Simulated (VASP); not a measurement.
# CdTe (P1) in VASP: single point with PBEsol

Aim: the single point of CdTe with PBEsol.

All numbers are computed with VASP 6.6.1; they aren't measurements. Logs are shortened: lines on timing, memory, paths and dates and some standing lists are left out, and cuts for length are marked.

## 1. The cell of the first run

The typed cell holds 16 atoms: a = 9.323 Å, b = 9.323 Å, c = 9.323 Å, α = 60.00°, β = 60.00°, γ = 60.00°.

## 2. Single point, PBEsol

INCAR

```
PREC     = Accurate       # precision mode
ENCUT    = 520            # plane-wave cutoff, eV
EDIFF    = 1E-6           # SCF threshold, eV
ISMEAR   = -1             # smearing method
SIGMA    = 0.146          # smearing width, eV
LREAL    = Auto         
LASPH    = True           # aspherical terms in the spheres
NELM     = 100            # most SCF steps
ALGO     = Normal         # electronic algorithm
ISIF     = 2              # what is computed and relaxed
LWAVE    = False          # write WAVECAR
LCHARG   = False          # write CHGCAR
GGA      = PS             # functional
NBANDS   = 86             # bands
```

KPOINTS

```
Automatic mesh
0
Gamma
  2 2 2
```

POSCAR

```
CdTe
1.0
    0.0000000000      6.5923250000      6.5923250000
    6.5923250000      0.0000000000      6.5923250000
    6.5923250000      6.5923250000      0.0000000000
Cd Te
8 8
Direct
    0.0294264922     -0.0090565923     -0.0254033289
   -0.0080230419     -0.0015033391      0.5086031863
   -0.0131686469      0.5174590148      0.0106772648
   -0.0058099381      0.4916844967      0.4958067146
    0.4910298719     -0.0055343904      0.0236718457
    0.5059560170     -0.0212567645      0.5107998316
    0.4996004445      0.5173202929     -0.0001413007
    0.4846806703      0.5255390928      0.4812340866
    0.1202596201      0.1296731426      0.1208800385
    0.1255256681      0.1247625079      0.6173110397
    0.1364074890      0.6173397853      0.1272994733
    0.1360579917      0.6244359160      0.6085489566
    0.6180792816      0.1105205675      0.1414340919
    0.6343783111      0.1345975813      0.6023305890
    0.6330225679      0.6091602735      0.1209335856
    0.6223379460      0.6276303125      0.6329437641
```

Potentials or basis: VASP PAW PBE potentials, release 64 (Cd, Te).

Launch:

```sh
$ cat potpaw_PBE.64/Cd/POTCAR potpaw_PBE.64/Te/POTCAR > POTCAR
$ mpirun -np 1 vasp_std > vasp.out
```

OUTCAR:

```text
PREC = Accurate
   ENCUT = 520
   EDIFF = 1E-6
   ISMEAR = -1
   LREAL = Auto
   LASPH = True
   NELM = 100
   ISIF = 2
   GGA = PS

 ion  position               nearest neighbor table
   1  0.029  0.991  0.975-  10 2.73  11 2.85   9 2.87  13 3.14
   2  0.992  0.998  0.509-  14 2.73  10 2.81  12 2.86   9 2.95
   3  0.987  0.517  0.011-  15 2.71  11 2.80   9 2.96  12 3.07
   4  0.994  0.492  0.496-  10 2.79  11 2.81  16 2.84  12 2.95
   5  0.491  0.994  0.024-  13 2.75   9 2.83  15 2.94  14 3.21
   6  0.506  0.979  0.511-  16 2.67  13 2.81  14 2.88  10 2.90
[... 8 lines left out ...]
  15  0.633  0.609  0.121-   7 2.64   3 2.71   8 2.76   5 2.94
  16  0.622  0.628  0.633-   6 2.67   7 2.80   4 2.84   8 2.99

  LATTYP: Found a face centered cubic cell.
 ALAT       =    13.1846500000

  Lattice vectors:

 A1 = (   0.0000000000,   6.5923250000,   6.5923250000)
 A2 = (   6.5923250000,   0.0000000000,   6.5923250000)
 A3 = (   6.5923250000,   6.5923250000,   0.0000000000)

Analysis of symmetry for initial positions (statically):
=====================================================================
 Subroutine PRICEL returns:
 Original cell was already a primitive cell.

 Routine SETGRP: Setting up the symmetry group for a
 face centered cubic supercell.

 Subroutine GETGRP returns: Found  1 space group operations
 (whereof  1 operations were pure point group operations)
 out of a pool of 48 trial point group operations.

The static configuration has the point symmetry C_1 .

Analysis of symmetry for dynamics (positions and initial velocities):
=====================================================================
 Subroutine PRICEL returns:
 Original cell was already a primitive cell.

 Routine SETGRP: Setting up the symmetry group for a
 face centered cubic supercell.

 Subroutine GETGRP returns: Found  1 space group operations
 (whereof  1 operations were pure point group operations)
 out of a pool of 48 trial point group operations.

The dynamic configuration has the point symmetry C_1 .

 Subroutine INISYM returns: Found  1 space group operations
 (whereof  1 operations are pure point group operations),
 and found     1 'primitive' translations

----------------------------------------------------------------------------------------

                                     Primitive cell

  volume of cell :     572.9884

  direct lattice vectors                    reciprocal lattice vectors
     0.000000000  6.592325000  6.592325000    -0.075845775  0.075845775  0.075845775
     6.592325000  0.000000000  6.592325000     0.075845775 -0.075845775  0.075845775
     6.592325000  6.592325000  0.000000000     0.075845775  0.075845775 -0.075845775

  length of vectors
     9.322955423  9.322955423  9.322955423     0.131368736  0.131368736  0.131368736

  position of ions in fractional coordinates (direct lattice)
     0.029426492  0.990943408  0.974596671
     0.991976958  0.998496661  0.508603186
     0.986831353  0.517459015  0.010677265
     0.994190062  0.491684497  0.495806715
     0.491029872  0.994465610  0.023671846
     0.505956017  0.978743235  0.510799832
[... 8 lines left out ...]
     0.633022568  0.609160274  0.120933586
     0.622337946  0.627630313  0.632943764

  ion indices of the primitive-cell ions
   primitive index   ion index
                 1           1
                 2           2
                 3           3
                 4           4
                 5           5
                 6           6
[... 8 lines left out ...]
                15          15
                16          16

----------------------------------------------------------------------------------------

 KPOINTS: Automatic mesh

Automatic generation of k-mesh.
 Grid dimensions read from file:
 generate k-points for:    2    2    2

 Generating k-lattice:

  Cartesian coordinates                     Fractional coordinates (reciprocal lattice)
    -0.037922888  0.037922888  0.037922888     0.500000000  0.000000000  0.000000000
     0.037922888 -0.037922888  0.037922888     0.000000000  0.500000000  0.000000000
     0.037922888  0.037922888 -0.037922888     0.000000000  0.000000000  0.500000000

  Length of vectors
     0.065684368  0.065684368  0.065684368

  Shift w.r.t. Gamma in fractional coordinates (k-lattice)
     0.000000000  0.000000000  0.000000000

 Subroutine IBZKPT returns following result:
 ===========================================

 Found      8 irreducible k-points:

 Following reciprocal coordinates:
            Coordinates               Weight
  0.000000  0.000000  0.000000      1.000000
  0.500000  0.000000  0.000000      1.000000
  0.000000  0.500000  0.000000      1.000000
  0.000000  0.000000  0.500000      1.000000
  0.500000  0.500000  0.500000      1.000000
  0.500000  0.500000  0.000000      1.000000
  0.000000  0.500000  0.500000      1.000000
  0.500000  0.000000  0.500000      1.000000
   k-points           NKPTS =      8   k-points in BZ     NKDIM =      8   number of bands    NBANDS=     86
   number of dos      NEDOS =    301   number of ions     NIONS =     16
   total plane-waves  NPLWV = 343000
   dimension x,y,z NGX =    70 NGY =   70 NGZ =   70
   dimension x,y,z NGXF=   140 NGYF=  140 NGZF=  140
   ions per type =               8   8
   NGX,Y,Z   is equivalent  to a cutoff of  12.48, 12.48, 12.48 a.u.
   NGXF,Y,Z  is equivalent  to a cutoff of  24.96, 24.96, 24.96 a.u.
 SYSTEM =  unknown system
   PREC   = accura    normal or accurate (medium, high low for compatibility)
   ISTART =      0    job   : 0-new  1-cont  2-samecut
   ICHARG =      2    charge: 1-file 2-atom 10-const
   ISPIN  =      1    spin polarized calculation?
   LNONCOLLINEAR =      F non collinear calculations
   LSORBIT =      F    spin-orbit coupling
   LASPH  =      T    aspherical Exc in radial PAW
   ENCUT  =  520.0 eV  38.22 Ry    6.18 a.u.  17.33 17.33 17.33*2*pi/ulx,y,z
   NELM   =    100;   NELMIN=  2; NELMDL= -5     # of ELM steps
   EDIFF  = 0.1E-05   stopping-criterion for ELM
   LREAL  =      T    real-space projection
   EDIFFG = 0.1E-04   stopping-criterion for IOM
   NSW    =      0    number of steps for IOM
   IBRION =     -1    ionic relax: 0-MD 1-quasi-New 2-CG
   NFREE  =      0    steps in history (QN), initial steepest desc. (CG)
   ISIF   =      2    stress and relaxation
   ISYM   =      2    0-nonsym 1-usesym 2-fastsym
   POTIM  = 0.5000    time-step for ionic-motion
   TEBEG  =    0.0;   TEEND  =   0.0 temperature during run
   PSTRESS=    0.0 pullay stress
   NELECT =     144.0000    total number of electrons
   NUPDOWN=      -1.0000    fix difference up-down
   EMIN   =  10.00;   EMAX   =-10.00  energy-range for DOS
   EFERMI =   0.00;   METHOD = LEGACY
   ISMEAR =    -1;   SIGMA  =   0.15  broadening in eV -4-tet -1-fermi 0-gaus
   EFERMI_NEDOS =   21; number of points for ismear=-14 and -15
   IALGO  =     38    algorithm
   IMIX   =      4    mixing-type and parameters
     AMIX     =   0.40;   BMIX     =  1.00
     AMIX_MAG =   1.60;   BMIX_MAG =  1.00
  volume/ion in A,a.u.               =      35.81       241.67
  Fermi-wavevector in a.u.,A,eV,Ry     =   1.033111  1.952297 14.521752  1.067319
  Thomas-Fermi vector in A             =   2.167342
   LORBIT       =      0    0 simple, 1 ext, 2 COOP (PROOUT), +10 PAW based schemes
   GGA     = PS    functional components
   LHFCALC =     F    Hartree Fock is set to
   AEXX    =    0.0000 exact exchange contribution
   IVDW    =     0    specifies the selected vdW correction
   LEPSILON=     F    determine dielectric tensor
   LRPA    =     F    only Hartree local field effects (RPA)
 non-spin polarized calculation
  energy-cutoff  :      520.00
  volume of cell :      572.99
 maximum number of plane-waves:     15473
 NGX is ok and might be reduce to    70
   NGX = 35   NGY = 35   NGZ = 35

 number of electron     144.0000001 magnetization

 Free energy of the ion-electron system (eV)
  ---------------------------------------------------
  ext. energy  EPLUGINS =         0.00000000
  ---------------------------------------------------
  free energy    TOTEN  =       -42.39615811 eV

  energy without entropy =      -42.30825255  energy(sigma->0) =      -42.35220533

 E-fermi :   2.2083     XC(G=0):  -8.5436

 val. band max:        1.9090222184   @ k =   0.0000   0.0000   0.0000
 cond. band min:       2.2704876314   @ k =   0.0000   0.0000   0.0000
 fundamental gap:      0.3614654130
 Fermi energy:         2.2082673631

 k-point     1 :       0.0000    0.0000    0.0000
  band No.  band energies     occupation
      1      -9.4318      2.00000
      2      -9.1815      2.00000
      3      -9.0335      2.00000
      4      -8.9830      2.00000
      5      -8.7746      2.00000
      6      -8.5527      2.00000
[... 76 lines left out ...]
     83       4.6639      0.00000
     84       6.2434      0.00000

 k-point     2 :       0.5000    0.0000    0.0000
  band No.  band energies     occupation
      1      -9.3643      2.00000
      2      -9.1838      2.00000
      3      -9.0491      2.00000
      4      -9.0081      2.00000
      5      -8.7779      2.00000
      6      -8.5237      2.00000
[... 511 lines left out ...]
     83       6.0824      0.00000
     84       6.3560      0.00000

 k-point     8 :       0.5000    0.0000    0.5000
  band No.  band energies     occupation
      1      -9.3529      2.00000
      2      -9.1630      2.00000
      3      -9.0568      2.00000
      4      -9.0233      2.00000
      5      -8.7733      2.00000
      6      -8.5539      2.00000
[... 76 lines left out ...]
     83       6.2243      0.00000
     84       6.3747      0.00000
 [bands above 84 left out]

------------------------ aborting loop because EDIFF is reached ----------------------------------------

  FORCE on cell =-STRESS in cart. coord.  units (eV):
  Direction    XX          YY          ZZ          XY          YZ          ZX
  --------------------------------------------------------------------------------------
  -------------------------------------------------------------------------------------
  Total       -2.6881862     -1.6996310     -1.9583410     -0.1007669      1.9184425     -1.0370795
  in kB       -7.5166461     -4.7524702     -5.4758693     -0.2817620      5.3643060     -2.8998585
  external PRESSURE =      -5.9149952 kB  Pullay stress =       0.0000000 kB

 VOLUME and BASIS-vectors are now :
 -----------------------------------------------------------------------------
  energy-cutoff  :      520.00
  volume of cell :      572.99
      direct lattice vectors                 reciprocal lattice vectors
     0.000000000  6.592325000  6.592325000    -0.075845775  0.075845775  0.075845775
     6.592325000  0.000000000  6.592325000     0.075845775 -0.075845775  0.075845775
     6.592325000  6.592325000  0.000000000     0.075845775  0.075845775 -0.075845775

 POSITION                                       TOTAL-FORCE (eV/Angst)
 -----------------------------------------------------------------------------------
     12.95748      6.61885      6.72661         0.747345      0.082599     -0.472229
      9.93529      9.89231     13.12185        -0.486496     -0.089100      0.137786
      3.48165      6.57590      9.91677        -0.957878      0.258797      0.340947
      6.50986      9.82254      9.79537         0.372147      0.180629      0.234116
      6.71189      3.39308      9.79287        -0.376839     -0.412277      0.139018
      9.81955      6.70278      9.78762         0.529190     -0.387936      0.646932
[... 8 lines left out ...]
      4.81302      4.97032      8.18887         0.880661     -0.043219      0.692088
      8.31011      8.27522      8.24020        -0.793075      0.123577     -0.541109
 -----------------------------------------------------------------------------------
    total drift:                                0.005454     -0.002815     -0.010589

  FREE ENERGIE OF THE ION-ELECTRON SYSTEM (eV)
  ---------------------------------------------------
  free  energy   TOTEN  =       -42.3961581075 eV

  energy  without entropy=      -42.3082525521  energy(sigma->0) =      -42.35220533
```

Wall time 8.9 min (1 thread of AMD EPYC 9R45 (Zen 5), shared host); peak memory 0.76 GiB.

Results:

| Quantity | Value |
| --- | --- |
| Free energy | -42.3962 eV |
| Pressure | -0.6 GPa |
| Largest force | 1.252 eV/Å |
| Band gap on the k mesh | 0.36 eV, direct |

Forces on the atoms (eV/Å):
```
Cd   0.747  0.083 -0.472
Cd  -0.486 -0.089  0.138
Cd  -0.958  0.259  0.341
Cd   0.372  0.181  0.234
Cd  -0.377 -0.412  0.139
Cd   0.529 -0.388  0.647
Cd  -0.933 -0.075 -0.832
Cd  -0.295  1.013  0.114
Te   0.022  0.000  0.008
Te  -0.265  0.069  0.184
Te   0.178 -0.368 -0.038
Te   0.782 -0.350 -0.845
Te  -0.119  0.024  0.821
Te   0.715 -0.026 -0.589
Te   0.881 -0.043  0.692
Te  -0.793  0.124 -0.541
```

Levels at points of the mesh, in eV from the valence-band top:
```csv
k point,band 70,band 71,band 72,band 73,band 74,band 75
"(0.00, 0.00, 0.00)",-0.12,-0.07,0.00,0.36,1.46,1.50
"(0.50, 0.00, 0.00)",-0.48,-0.44,-0.32,1.66,1.75,2.53
"(0.00, 0.50, 0.00)",-0.55,-0.36,-0.22,1.40,1.87,2.34
"(0.00, 0.00, 0.50)",-0.53,-0.41,-0.33,1.60,1.66,2.51
"(0.50, 0.50, 0.50)",-0.56,-0.40,-0.23,1.57,1.81,2.50
"(0.50, 0.50, 0.00)",-0.88,-0.67,-0.56,2.48,2.62,2.67
"(0.00, 0.50, 0.50)",-0.73,-0.70,-0.62,2.36,2.53,2.73
"(0.50, 0.00, 0.50)",-0.80,-0.69,-0.57,2.50,2.53,2.73
```

Caveat: the PAW data sets were made with another functional, which shifts forces and pressure a little; spin-orbit coupling is left out, which moves the levels of the heavy elements.
